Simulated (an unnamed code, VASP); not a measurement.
# Cross-check of Cr2FeS4 (Daubreelite) between VASP and the unnamed code, part 2 of 2

Wanted: the spread between two codes on one cell, functional and k mesh.

VASP 6.6.1 and the unnamed code.

So far. Step 2 (VASP: single point, PBE, DFT+U): The run ends at a pressure of 5.28 GPa, with forces up to 0.36 eV/Å.

In doubt: warnings of the run leave room for a lower electronic state, so energies may not be the lowest and differences between runs may mislead.

## (3) the unnamed code: single point, PBE, DFT+U

Level of this step: the unnamed code beside VASP: Kohn-Sham DFT, plane waves, PBE, DFT+U (unnamed code).

The unnamed code runs on its default PAW (the set named soft_2) files.

The same cell, functional, mesh and smearing now go to the unnamed code, which takes its cutoff from its data sets.

Input file input.yaml:

```yaml
crystal:
  lattice:
    - [0.0, 4.98815, 4.98815]
    - [4.98815, 0.0, 4.98815]
    - [4.98815, 4.98815, 0.0]
  atoms:
    - { symbol: Cr, position: [0.125, 0.125, 0.125], spin: 3.0 }
    - { symbol: Cr, position: [0.625, 0.125, 0.125], spin: 3.0 }
    - { symbol: Cr, position: [0.125, 0.125, 0.625], spin: 3.0 }
    - { symbol: Cr, position: [0.125, 0.625, 0.125], spin: -3.0 }
    - { symbol: Fe, position: [0.75, 0.75, 0.75], spin: -4.0 }
    - { symbol: Fe, position: [0.5, 0.5, 0.5], spin: -4.0 }
    - { symbol: S, position: [0.88454, 0.88454, 0.88454] }
    - { symbol: S, position: [0.90362, 0.36546, 0.36546] }
    - { symbol: S, position: [0.88454, 0.88454, 0.34638] }
    - { symbol: S, position: [0.36546, 0.90362, 0.36546] }
    - { symbol: S, position: [0.34638, 0.88454, 0.88454] }
    - { symbol: S, position: [0.36546, 0.36546, 0.36546] }
    - { symbol: S, position: [0.88454, 0.34638, 0.88454] }
    - { symbol: S, position: [0.36546, 0.36546, 0.90362] }
hamiltonian:
  xc: pbe
  pseudopotentials: { kind: paw }
  hubbard:
    sites:
      - { species: Cr, l: d, u_eff: 3.5 }
      - { species: Fe, l: d, u_eff: 4.5 }
magnetization:
  spin_polarized: true
kpoints:
  mp_grid: { grid: [4, 4, 4] }
scf:
  occupations: { method: fermi_dirac, width: 0.05 }
  n_extra_bands: 19
output:
  forces: true
  stress: true
  eigenvalues: true
  write_density: true
  write_potential: true
  elf: true
  volumetric_format: npy
```

The run is started by

```console
dft run input.yaml --threads 4 --pin off --max-ram 9216MiB --backend cpu --events-out ev --progress --plain --runs-dir out
```

Numbers of over 12 decimals in the logs are rounded to 6 here.

What it wrote:

```text
Warning: the band count 87 (scf.n_extra_bands) hosts the net moment |M| = 2.0000 μB (N_el = 136) but caps the reachable moment at 2·n_bands − N_el = 38.0000 μB, below the 94 bands that the automatic rule leaves for it — a moment growing past the seed, or the majority channel's smearing tail, pins there with fewer empty majority states than that count leaves; raise or omit scf.n_extra_bands unless the cap is intended
Cr: projections on atomic orbitals take those of the free atom [Ne] 3s2 3p6 3d5 4s1, of charge +0.00 (hamiltonian.pseudopotentials.projection_atoms); the dataset's partial waves leave at most 7.0e-7 of an orbital's norm unspanned inside its sphere
Fe: projections on atomic orbitals take those of the free atom [Ne] 3s2 3p6 3d6 4s2, of charge +0.00 (hamiltonian.pseudopotentials.projection_atoms); the dataset's partial waves leave at most 1.1e-6 of an orbital's norm unspanned inside its sphere
S: projections on atomic orbitals take those of the free atom [Ne] 3s2 3p4, of charge +0.00 (hamiltonian.pseudopotentials.projection_atoms); the dataset's partial waves leave at most 1.6e-7 of an orbital's norm unspanned inside its sphere
scf.n_extra_bands = 19 over 68 filled bands (N_el = 136.0): the run solves 87 bands
Engine: dft, aarch64-unknown-linux-gnu
Pseudopotentials: kind: paw
Pseudopotential: Cr, paw, valence charge 14, recommended cutoff 420 eV (normal), Cr.paw
Pseudopotential: Fe, paw, valence charge 16, recommended cutoff 420 eV (normal), Fe.paw
Pseudopotential: S, paw, valence charge 6, recommended cutoff 420 eV (normal), S.paw
Functional definition: PBE
  parameter kappa = 0.804
  parameter beta = 0.066725
  exchange = pbe_x(kappa = kappa, mu = beta*pi^2/3)
  correlation = pbe_c(beta = beta)
Crystal: 14 atoms, lattice volume = 248.227 Å³
Basis set: ecut = 420 eV, 4909 PW (Γ), exchange–correlation on 96×96×96 points (8 copies of the dense FFT grid, shifted against one another)
Bands: 87, of which v1, the nominal top of the filled ones, is band 68 counted from 1 (67 counted from 0)
Symmetry: 12 space group operations
Space group: R-3m (ITA 166), of the structure as read, at distance tolerance 6.3e-5 Å
Magnetic group: BNS 166.97 (UNI 1327), of the structure as read, at distance tolerance 6.3e-5 Å
k-points: 13 of 64
Non-local potential: Cr, projectors of the file, l = 0: 3, l = 1: 2, l = 2: 3, l = 3: 1
Non-local potential: Fe, projectors of the file, l = 0: 3, l = 1: 2, l = 2: 3, l = 3: 1
Non-local potential: S, projectors of the file, l = 0: 2, l = 1: 2, l = 2: 2
PAW form: soft (Blöchl's): semilocal exchange-correlation on the pseudo side does not see the compensation charge
PAW one-centre angular grid: Cr, 590 points (default); XC on 64 Gauss nodes
PAW one-centre angular grid: Fe, 590 points (default); XC on 64 Gauss nodes
PAW one-centre angular grid: S, 110 points (default); XC on 64 Gauss nodes
Initial density: superposition of atomic densities (chi_scale 0.1, normalization cell, long waves kept (reshape's long-wave potential 0.03 eV rms))
Starting moments: Σ|m| = 20 μB on 6 of 14 sites
Initial wavefunctions: pseudopotential atomic-orbital guess
Functional: x = pbe(κ = 0.804, μ = 0.219515), c = pbe(β = 0.066725)
SCF iter   1: F=—  HF=-29684.434702 eV  |F-HF|=—  |Δ(HF+E_count)|=         —  Δρ=5.93e-2 (↑5.93e-2 ↓4.92e-2)  dr2=2.63e1  dr2_m=1.43e0  M=-2.082 μB ∫|m|=22.196 μB  β_m=1.00  ethr=3.10e-3  ⟨swp⟩=5.7  Hψ=8219  notcnv=0  defer=24
preconditioner: auto → Kerker (q_TF=auto, 2.468 Å⁻¹)  [metal: Δε(μ)=0.006 eV  Ē_g=8.472 eV  σ=0.050 eV  W_gap=0.03  n_scr=58 (ndim 8)  ℏωp=22.1 eV  f_vac=0.000  D(μ)=9.26/eV (n_scr^D=64)]
spin=Collinear: Kerker preconditioning applied to the charge; magnetization (m = ρ↑ − ρ↓) channel mixes plain (no charge-response kernel on spin).
SCF iter   2: F=—  HF=-29683.134165 eV  |F-HF|=—  |Δ(HF+E_count)|=    1.30e0  Δρ=2.56e-2 (↑2.02e-2 ↓2.56e-2)  dr2=5.67e0  dr2_m=2.50e-1  M=-2.068 μB ∫|m|=23.075 μB  β_m=0.30  ethr=3.10e-3  ⟨swp⟩=3.3  Hψ=4929  notcnv=0  defer=135
SCF iter   3: F=—  HF=-29682.959825 eV  |F-HF|=—  |Δ(HF+E_count)|=   1.74e-1  Δρ=1.85e-2 (↑1.85e-2 ↓1.61e-2)  dr2=1.08e0  dr2_m=4.36e-1  M=-2.024 μB ∫|m|=23.097 μB  β_m=0.30  ethr=3.10e-3  ⟨swp⟩=2.4  Hψ=3376  notcnv=0  defer=144
SCF iter   4: F=—  HF=-29683.257651 eV  |F-HF|=—  |Δ(HF+E_count)|=   2.98e-1  Δρ=1.37e-2 (↑1.10e-2 ↓1.37e-2)  dr2=1.11e0  dr2_m=1.57e-1  M=-2.034 μB ∫|m|=23.288 μB  β_m=0.30  ethr=7.95e-4  ⟨swp⟩=3.2  Hψ=4380  notcnv=0  defer=144
SCF iter   5: F=—  HF=-29683.391922 eV  |F-HF|=—  |Δ(HF+E_count)|=   1.34e-1  Δρ=9.49e-3 (↑7.33e-3 ↓9.49e-3)  dr2=1.43e-1  dr2_m=1.36e-1  M=-2.007 μB ∫|m|=23.006 μB  β_m=0.30  ethr=7.95e-4  ⟨swp⟩=2.1  Hψ=2895  notcnv=0  defer=156
SCF iter   6: F=—  HF=-29683.571300 eV  |F-HF|=—  |Δ(HF+E_count)|=   1.79e-1  Δρ=1.65e-2 (↑1.65e-2 ↓6.24e-3)  dr2=5.59e-1  dr2_m=2.46e-1  M=-2.001 μB ∫|m|=22.728 μB  β_m=0.30  ethr=1.05e-4  ⟨swp⟩=3.1  Hψ=4406  notcnv=0  defer=156
SCF iter   7: F=—  HF=-29683.653428 eV  |F-HF|=—  |Δ(HF+E_count)|=   8.21e-2  Δρ=7.77e-3 (↑7.77e-3 ↓5.16e-3)  dr2=6.43e-2  dr2_m=8.54e-2  M=-2.001 μB ∫|m|=22.713 μB  β_m=0.30  ethr=1.05e-4  ⟨swp⟩=2.6  Hψ=3945  notcnv=0  defer=194
[...]
spin=Collinear: Resta preconditioning applied to the charge; magnetization (m = ρ↑ − ρ↓) channel mixes plain (no charge-response kernel on spin).
SCF iter   2: F=-29685.749646 eV  HF=-29685.749646 eV  |F-HF|=8.08e-10  |Δ(HF+E_count)|=  6.04e-10  Δρ=5.12e-7 (↑5.12e-7 ↓4.71e-7)  dr2=1.68e-9  dr2_m=2.62e-10  M=-2.000 μB ∫|m|=21.528 μB  ethr=3.15e-12  ⟨swp⟩=8.9  Hψ=21334  notcnv=0
SCF 3 converged in 2 iterations: F = -29685.749646 eV  dr2 = 1.68e-9
Symmetry: 1 space group operations
k-points: 36 of 64 (time reversal used)
iter 1 solved again at ethr=1.24e-12 eV; its pass at ethr=7.35e-7 eV (dr2=1.68e-9 eV) is discarded
SCF iter   1: F=—  HF=-29685.749646 eV  |F-HF|=—  |Δ(HF+E_count)|=         —  Δρ=5.12e-7 (↑5.12e-7 ↓4.71e-7)  dr2=1.68e-9  dr2_m=2.62e-10  M=-2.000 μB ∫|m|=21.528 μB  ethr=1.24e-12  ⟨swp⟩=1.0  Hψ=24597  notcnv=0
spin=Collinear: Resta preconditioning applied to the charge; magnetization (m = ρ↑ − ρ↓) channel mixes plain (no charge-response kernel on spin).
SCF iter   2: F=—  HF=-29685.747764 eV  |F-HF|=—  |Δ(HF+E_count)|=   1.88e-3  Δρ=4.47e-4 (↑4.47e-4 ↓4.21e-4)  dr2=8.51e-4  dr2_m=6.48e-6  M=-2.000 μB ∫|m|=21.528 μB  ethr=7.35e-7  ⟨swp⟩=1.0  Hψ=24226  notcnv=0
SCF iter   3: F=—  HF=-29685.749648 eV  |F-HF|=—  |Δ(HF+E_count)|=   1.88e-3  Δρ=2.99e-5 (↑2.99e-5 ↓1.87e-5)  dr2=1.21e-5  dr2_m=1.54e-7  M=-2.000 μB ∫|m|=21.527 μB  ethr=7.35e-7  ⟨swp⟩=1.0  Hψ=13069  notcnv=0
SCF iter   4: F=-29685.749646 eV  HF=-29685.749646 eV  |F-HF|=6.08e-8  |Δ(HF+E_count)|=   1.46e-6  Δρ=2.55e-6 (↑2.55e-6 ↓1.37e-6)  dr2=6.67e-8  dr2_m=1.44e-9  M=-2.000 μB ∫|m|=21.527 μB  ethr=7.35e-11  ⟨swp⟩=1.5  Hψ=13146  notcnv=0
SCF 4 converged in 4 iterations: F = -29685.749646 eV  dr2 = 6.67e-8
an SCF along what the orbitals of the run's state read of its open shells (or to have them read: on a GPU, or by another smearing), with 11 of the crystal's symmetry operations given up (36 k-points in place of 13), reached no lower state that the run goes on to. This is no proof of a minimum
WARN: an SCF from ferrimagnetic starting moments (3.07, 3.07, 3.07, 3.10, -4.00, -4.00, 0.00, 0.00, 0.00, 0.00, 0.00, 0.00, 0.00, 0.00 Bohr magnetons, atom by atom) was not made, by what the run has read of turns of its moments that order reads lower: the deck asks for what bars it, or types moments that do (magnetization.spin_polarized, in the input reference, names some of the keys), or the run goes by scf.lower_state_search: light, the default, which as a rule tries one only behind a close that has lost an order of both signs, or on which an open d or half-filled 4f shell of a PAW file has lost a moment that was set nearer to Hund's than to what is left; [rest of the remark cut]
SCF converged after 2 iterations
Stability not told: the lowest value that the SCF's own minimisation read on its close, 8.5e-2 (residual 2.6e-3), is positive but too near zero to vouch for directions that it does not look along: no lower mode is shown, and none is ruled out
Magnetization: -2.0000 μB (67.0000 up, 69.0000 down)
Absolute magnetization: 21.5275 μB (∫|ρ↑−ρ↓|, with the PAW one-centre terms)
Spin contamination: 9.2905 ħ² per cell (⟨S²⟩ above its minimum at these occupations)
Per-site moments (μB) at R_I (Å): [(2.806058, 0.991103), (2.806058, 0.991103), (2.815132, 0.991103), (-2.883769, 0.991103), (-3.383250, 0.958971), (-3.383250, 0.958971), (-0.057937, 0.958971), (-0.057937, 0.958971), (-0.057851, 0.958971), (-0.130201, 0.958971), (-0.057937, 0.958971), (-0.057937, 0.958971), (-0.130201, 0.958971), (-0.057851, 0.958971)]
Free energy (F): -29685.749646 eV
Harris-Foulkes:  -29685.749646 eV  (|F-HF|=8.08e-10)
Internal energy: -29685.749625 eV  (E = F + TS)
E sigma→0 (E₀):  -29685.749636 eV
Entropy (-TS):   -0.000021 eV (-0.002 meV/atom)
Fermi energy:    9.213929 eV
--- Per-component energies (eV) ---
  E_band       = -1826.104170
  E_kinetic    = 2910.541650
  E_local      = -14889.085649  (includes V_loc(G=0)·N_el)
  E_nonlocal   = 1009.764336
  E_hartree    = 6252.611940
  E_xc         = -1565.465686
  E_vxc        = -1707.357307  (∫ρ·V_xc dr)
  E_hubbard    = 9.654856  (on-site DFT+U / exact-exchange correction)
  E_vhub       = -41.881340  (the Hubbard potential's part of the band-sum identity)
  E_paw        = -12331.009414  (= ΣΔE_a)
  E_vpaw       = -1613.313200  (= ΣTr[D̂ρ^β])
  E_aug_tail   = 0.003370  (compensation charges beyond the density's cutoff)
  E_ewald      = -11082.765028
  E_smearing   = -0.000021  (= −TS)
  E_closure    = 0.000000  (closes the sum)
  Σ components = -29685.749646   (vs F -29685.749646, Δ=0.00e0)
--- Forces (eV/Å), atoms counted from 1 ---
  atom   1  Cr    -0.00000000     0.00000000     0.00000001
  atom   2  Cr    -0.00000000    -0.00000001    -0.00000000
  atom   3  Cr     0.00000001    -0.00000000     0.00000000
  atom   4  Cr     0.00000000     0.00000001    -0.00000001
  atom   5  Fe    -0.00930843    -0.01927836     0.01927836
  atom   6  Fe     0.00930844     0.01927834    -0.01927834
  atom   7  S      0.08113953    -0.03632967     0.08904860
  atom   8  S     -0.08113953     0.08904860    -0.03632967
  atom   9  S      0.07054864    -0.06759187     0.06759187
  atom  10  S      0.14902062    -0.15076180     0.15076180
  atom  11  S      0.08113953    -0.08904860     0.03632967
  atom  12  S     -0.08113953     0.03632967    -0.08904860
  atom  13  S     -0.14902063     0.15076180    -0.15076180
  atom  14  S     -0.07054864     0.06759188    -0.06759188
  max |Σ_I F_I| component: 1.45e-9 eV/Å
--- Stress (GPa, compression-positive) ---
        5.918340       0.162237      -0.162237
        0.162247       5.682473       0.230241
       -0.162247       0.230241       5.682473
  P = ⅓ Tr σ = 5.7611 GPa (57.611 kbar)
--- Band table (eV; the first three rows and the last of 48) ---
  k-point 0 ↑: bands = [... 64 lower, 8.0421, 8.0602, 8.1613, 10.1118, 10.2218, 10.3111, 10.6785, 10.9786, ... 15 higher]
  k-point 1 ↑: bands = [... 64 lower, 7.5565, 8.0930, 8.3151, 10.0890, 10.1918, 10.3524, 10.6370, 10.8370, ... 15 higher]
  k-point 2 ↑: bands = [... 64 lower, 7.6951, 7.9851, 8.5430, 9.9934, 10.2150, 10.3021, 10.5052, 10.5688, ... 15 higher]
  k-point 23 ↓: bands = [... 64 lower, 7.4392, 7.4664, 7.6284, 7.6895, 7.8719, 10.1777, 10.7188, 11.7217, ... 15 higher]
Occupation matrices written to <dir>
```

The job ended after 9.3 min (4 threads of Arm Neoverse N1, shared host; peak memory 3.9 GiB; 37 min of CPU time).

The run ends at a pressure of 5.76 GPa, with forces up to 0.26 eV/Å.

## (4) Comparison

Known differences besides the PAW data sets themselves: U acts on the PAW sphere in VASP and on atomic orbitals in the unnamed code, so only states and trends compare; the data sets hold 136 valence electrons in the unnamed code (default PAW (the set named soft_2) files) and 112 in VASP; the cutoff is 420 eV in the unnamed code and 350 eV in VASP (PREC = Normal); site moments are counted in spheres of each program's own size. Total energies have different zeros and are not compared.

Both answers:

| quantity | unnamed code | VASP | difference |
| --- | --- | --- | --- |
| pressure (GPa) | 5.76 | 5.28 | +0.48 |
| gap on the k mesh (eV) | 0.770 | 0.000 | +0.770 |
| total moment (μB) | -2.00 | -2.00 | 0.00 |
| moment on Fe6 (μB) | -3.38 | -3.60 | +0.21 |
| moment on Fe5 (μB) | -3.38 | -3.60 | +0.21 |
| moment on Cr4 (μB) | -2.88 | -3.06 | +0.18 |
| moment on Cr1 (μB) | 2.81 | 3.05 | -0.24 |
| moment on Cr3 (μB) | 2.81 | 3.05 | -0.23 |
| moment on Cr2 (μB) | 2.81 | 3.05 | -0.24 |
| moment on S13 (μB) | -0.13 | -0.14 | +0.01 |
| moment on S10 (μB) | -0.13 | -0.14 | +0.01 |

Forces on 10 of the 14 atoms, picked by the larger force of the two programs (eV/Å; atoms numbered as in POSCAR):

| atom | unnamed code x, y, z | VASP x, y, z |
| --- | --- | --- |
| Fe5 | -0.009, -0.019, 0.019 | 0.011, -0.011, 0.011 |
| Fe6 | 0.009, 0.019, -0.019 | -0.011, 0.011, -0.011 |
| S7 | 0.081, -0.036, 0.089 | -0.178, -0.251, -0.178 |
| S8 | -0.081, 0.089, -0.036 | 0.178, -0.178, -0.251 |
| S9 | 0.071, -0.068, 0.068 | 0.251, 0.178, -0.178 |
| S10 | 0.149, -0.151, 0.151 | -0.111, 0.111, -0.111 |
| S11 | 0.081, -0.089, 0.036 | -0.178, 0.178, 0.251 |
| S12 | -0.081, 0.036, -0.089 | 0.178, 0.251, 0.178 |
| S13 | -0.149, 0.151, -0.151 | 0.111, -0.111, 0.111 |
| S14 | -0.071, 0.068, -0.068 | -0.251, -0.178, 0.178 |

The forces differ by 186 meV/Å r.m.s., which is 132.2 % of the r.m.s. force of 0.14 eV/Å (both taken over all components). On this mesh VASP finds no gap and the other program does.

## (5) What came out

```json
{
 "difference in moment on Cr1 (single point, PBE, DFT+U)": "-0.24 μB"
}
```

**Reading.** The difference in moment on Cr1 is -0.24 μB (single point, PBE, DFT+U). How closely two codes agree says nothing of how well the functional describes the real material.

[Lines on the potential files, build, host, timing and source positions are cut from VASP's logs without a mark.]

[Logs are printed without paths, hosts, clocks, repeated set-up lines and the standing remarks that a program may print on its own settings, such as how far it seeks lower states.]

[Hosts, paths, dates, database ids (printed as entryN), source tags and the programs' standing remarks are cut or masked in the printed files.]
